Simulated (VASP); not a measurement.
# RbLuS2 (R-3m) in VASP: single point with PBEsol

Aim: the single point of RbLuS2 with PBEsol.

Program: VASP 6.6.1. These are calculated values, not measurements. Logs are shortened: lines on timing, memory, paths and dates and some standing lists are left out, and cuts for length are marked.

### 1 The cell of the first run

Symmetry: R-3m, No. 166, trigonal system. Conventional cell: a = 3.935 Å, b = 3.935 Å, c = 22.618 Å, α = 90.00°, β = 90.00°, γ = 120.00°. Rb (site symmetry -3m) has 6 S at 3.26 Å and 6 Rb at 3.93 Å and 6 Lu at 4.40 Å within 4.5 Å. Lu (site symmetry -3m) has 6 S at 2.69 Å within 3.5 Å. Within 3.5 Å of S (site symmetry 3m) lie 3 Lu at 2.69 Å and 3 Rb at 3.26 Å.

### 2 Single point, PBEsol

Input file INCAR:

```
SYSTEM = RbLuS2
  PREC = Accurate
  ENCUT = 520
  EDIFF = 1E-6
  ISMEAR = -1
  SIGMA = 0.05
  LREAL = .FALSE.
  LASPH = .TRUE.
  NELM = 80
  ALGO = Normal
  ISIF = 2
  LWAVE = .FALSE.
  LCHARG = .FALSE.
  GGA = PS
  NBANDS = 31
```

Input file KPOINTS:

```
regular mesh
0
G
  10 10 10
  0 0 0
```

Input file POSCAR:

```
RbLuS2
1.0
    1.9673883553      1.1358721966      7.5393574759
   -1.9673883553      1.1358721966      7.5393574759
    0.0000000000     -2.2717443931      7.5393574759
Rb Lu S
1 1 2
Direct
    0.0000000000      0.0000000000      0.0000000000
    0.5000000000      0.5000000000      0.5000000000
    0.2302354445      0.2302354445      0.2302354445
    0.7697645555      0.7697645555      0.7697645555
```

Potentials or basis: VASP PAW PBE potentials, release 64 (Rb_sv, Lu, S).

The run is started by

```sh
> cat potpaw_PBE.64/Rb_sv/POTCAR potpaw_PBE.64/Lu/POTCAR potpaw_PBE.64/S/POTCAR > POTCAR
> mpirun -np 1 vasp_std > vasp.out
```

OUTCAR:

```text
SYSTEM = RbLuS2
   PREC = Accurate
   ENCUT = 520
   EDIFF = 1E-6
   ISMEAR = -1
   LREAL = .FALSE.
   LASPH = .TRUE.
   NELM = 80
   ISIF = 2
   GGA = PS

 ion  position               nearest neighbor table
   1  0.000  0.000  0.000-   4 3.26   4 3.26   3 3.26   3 3.26   4 3.26   3 3.26   2 4.40   2 4.40
                             2 4.40   2 4.40   2 4.40   2 4.40
   2  0.500  0.500  0.500-   3 2.69   3 2.69   4 2.69   4 2.69   3 2.69   4 2.69   1 4.40   1 4.40
                             1 4.40   1 4.40   1 4.40   1 4.40
   3  0.230  0.230  0.230-   2 2.69   2 2.69   2 2.69   1 3.26   1 3.26   1 3.26
   4  0.770  0.770  0.770-   2 2.69   2 2.69   2 2.69   1 3.26   1 3.26   1 3.26

  LATTYP: Found a trigonal (rhomboedric) cell.
 ALAT       =     7.8741814646
 COS(alpha) =     0.8751468941

  Lattice vectors:

 A1 = (   1.9673883553,   1.1358721966,   7.5393574759)
 A2 = (  -1.9673883553,   1.1358721966,   7.5393574759)
 A3 = (   0.0000000000,  -2.2717443931,   7.5393574759)

Analysis of symmetry for initial positions (statically):
=====================================================================
 Subroutine PRICEL returns:
 Original cell was already a primitive cell.

 Routine SETGRP: Setting up the symmetry group for a
 trigonal (rhombohedral) supercell.

 Subroutine GETGRP returns: Found 12 space group operations
 (whereof 12 operations were pure point group operations)
 out of a pool of 12 trial point group operations.

The static configuration has the point symmetry D_3d.

Analysis of symmetry for dynamics (positions and initial velocities):
=====================================================================
 Subroutine PRICEL returns:
 Original cell was already a primitive cell.

 Routine SETGRP: Setting up the symmetry group for a
 trigonal (rhombohedral) supercell.

 Subroutine GETGRP returns: Found 12 space group operations
 (whereof 12 operations were pure point group operations)
 out of a pool of 12 trial point group operations.

The dynamic configuration has the point symmetry D_3d.

 Subroutine INISYM returns: Found 12 space group operations
 (whereof 12 operations are pure point group operations),
 and found     1 'primitive' translations

----------------------------------------------------------------------------------------

                                     Primitive cell

  volume of cell :     101.0893

[... 91 lines left out ...]
   NELM   =     80;   NELMIN=  2; NELMDL= -5     # of ELM steps
   EDIFF  = 0.1E-05   stopping-criterion for ELM
   LREAL  =      F    real-space projection
   EDIFFG = 0.1E-04   stopping-criterion for IOM
   NSW    =      0    number of steps for IOM
   IBRION =     -1    ionic relax: 0-MD 1-quasi-New 2-CG
   NFREE  =      0    steps in history (QN), initial steepest desc. (CG)
   ISIF   =      2    stress and relaxation
   ISYM   =      2    0-nonsym 1-usesym 2-fastsym
   POTIM  = 0.5000    time-step for ionic-motion
   TEBEG  =    0.0;   TEEND  =   0.0 temperature during run
   PSTRESS=    0.0 pullay stress
   NELECT =      46.0000    total number of electrons
   NUPDOWN=      -1.0000    fix difference up-down
   EMIN   =  10.00;   EMAX   =-10.00  energy-range for DOS
   EFERMI =   0.00;   METHOD = LEGACY
   ISMEAR =    -1;   SIGMA  =   0.05  broadening in eV -4-tet -1-fermi 0-gaus
   EFERMI_NEDOS =   21; number of points for ismear=-14 and -15
   IALGO  =     38    algorithm
   IMIX   =      4    mixing-type and parameters
     AMIX     =   0.40;   BMIX     =  1.00
     AMIX_MAG =   1.60;   BMIX_MAG =  1.00
  volume/ion in A,a.u.               =      25.27       170.55
  Fermi-wavevector in a.u.,A,eV,Ry     =   1.259193  2.379530 21.572958  1.585568
  Thomas-Fermi vector in A             =   2.392765
   LORBIT       =      0    0 simple, 1 ext, 2 COOP (PROOUT), +10 PAW based schemes
   GGA     = PS    functional components
   LHFCALC =     F    Hartree Fock is set to
   AEXX    =    0.0000 exact exchange contribution
   IVDW    =     0    specifies the selected vdW correction
   LEPSILON=     F    determine dielectric tensor
   LRPA    =     F    only Hartree local field effects (RPA)
 non-spin polarized calculation
  energy-cutoff  :      520.00
  volume of cell :      101.09
 maximum number of plane-waves:      2765
   NGX = 29   NGY = 29   NGZ = 29

 number of electron      46.0000000 magnetization

 Free energy of the ion-electron system (eV)
  ---------------------------------------------------
  ext. energy  EPLUGINS =         0.00000000
  ---------------------------------------------------
  free energy    TOTEN  =       -22.12310927 eV

  energy without entropy =      -22.12310927  energy(sigma->0) =      -22.12310927

 E-fermi :   2.9822     XC(G=0):  -9.5881

 val. band max:        1.9489730215   @ k =   0.0000   0.0000   0.0000
 cond. band min:       4.0214966477   @ k =   0.5000   0.5000   0.0000
 fundamental gap:      2.0725236262
 Fermi energy:         2.9821936626

 k-point     1 :       0.0000    0.0000    0.0000
  band No.  band energies     occupation
      1     -52.9745      2.00000
      2     -24.0264      2.00000
      3     -23.7210      2.00000
      4     -23.6039      2.00000
      5     -23.6039      2.00000
      6      -9.9007      2.00000
[... 805 lines left out ...]
     30       8.7309      0.00000
     31       8.9859      0.00000

 [... further k-points ...]

------------------------ aborting loop because EDIFF is reached ----------------------------------------

  FORCE on cell =-STRESS in cart. coord.  units (eV):
  Direction    XX          YY          ZZ          XY          YZ          ZX
  --------------------------------------------------------------------------------------
  -------------------------------------------------------------------------------------
  Total        0.0851789      0.0851789      0.1332367      0.0000000      0.0000000      0.0000000
  in kB        1.3500122      1.3500122      2.1116866      0.0000000      0.0000000      0.0000000
  external PRESSURE =       1.6039037 kB  Pullay stress =       0.0000000 kB

 VOLUME and BASIS-vectors are now :
 -----------------------------------------------------------------------------
  energy-cutoff  :      520.00
  volume of cell :      101.09
      direct lattice vectors                 reciprocal lattice vectors
     1.967388355  1.135872197  7.539357476     0.254144027  0.146730123  0.044212432
    -1.967388355  1.135872197  7.539357476    -0.254144027  0.146730123  0.044212432
     0.000000000 -2.271744393  7.539357476     0.000000000 -0.293460245  0.044212432

 POSITION                                       TOTAL-FORCE (eV/Angst)
 -----------------------------------------------------------------------------------
      0.00000      0.00000      0.00000         0.000000      0.000000     -0.000000
      0.00000      0.00000     11.30904         0.000000      0.000000     -0.000000
      0.00000      0.00000      5.20748         0.000000      0.000000      0.023853
      0.00000      0.00000     17.41059         0.000000     -0.000000     -0.023853
 -----------------------------------------------------------------------------------
    total drift:                               -0.000000     -0.000000      0.000000

  FREE ENERGIE OF THE ION-ELECTRON SYSTEM (eV)
  ---------------------------------------------------
  free  energy   TOTEN  =       -22.1231092700 eV

  energy  without entropy=      -22.1231092700  energy(sigma->0) =      -22.12310927
```

stdout:

```text
POSCAR found type information on POSCAR RbLuS
 POSCAR found :  3 types and       4 ions
 scaLAPACK will be used
 -----------------------------------------------------------------------------
|                                                                             |
|                                                                             |
|     You enforced a specific xc type in the INCAR file but a different       |
|     I HOPE YOU KNOW WHAT YOU ARE DOING!                                     |
|                                                                             |
 -----------------------------------------------------------------------------

 LDA part: xc-table for (Slater+PW92), standard interpolation
 POSCAR, INCAR and KPOINTS ok, starting setup
 FFT: planning ... GRIDC
 FFT: planning ... GRID_SOFT
 FFT: planning ... GRID
 WAVECAR not read
 entering main loop
```

Wall time 34 min (1 thread of Intel Xeon 8259CL, shared host); peak memory 0.72 GiB.

What came out:

- Free energy: -22.1231 eV
- Pressure: 0.2 GPa
- Largest force: 0.024 eV/Å
- Band gap on the k mesh: 2.07 eV (least direct gap 2.92 eV)

Forces on the atoms (eV/Å):
```
Rb   0.000  0.000  0.000
Lu   0.000  0.000  0.000
S    0.000  0.000  0.024
S    0.000  0.000 -0.024
```

Stress tensor (GPa, compression positive):
```
0.14 0.00 0.00
0.00 0.14 0.00
0.00 0.00 0.21
```

Levels at points of the mesh, in eV from the valence-band top:
```tsv
k point	band 20	band 21	band 22	band 23	band 24	band 25	band 26	band 27
(0.00, 0.00, 0.00)	-1.82	-0.29	0.00	0.00	3.09	3.63	3.63	3.64
(0.50, 0.00, 0.00)	-1.54	-1.46	-1.33	-0.98	2.60	4.10	5.26	5.72
(0.50, 0.50, 0.00)	-1.82	-1.65	-0.85	-0.84	2.07	4.62	5.60	5.64
(0.50, 0.50, 0.50)	-1.77	-1.16	-0.11	-0.11	3.70	3.71	3.71	3.96
```

Caveat: the PAW data sets were made with another functional, which shifts forces and pressure a little; spin-orbit coupling is left out, which moves the levels of the heavy elements.
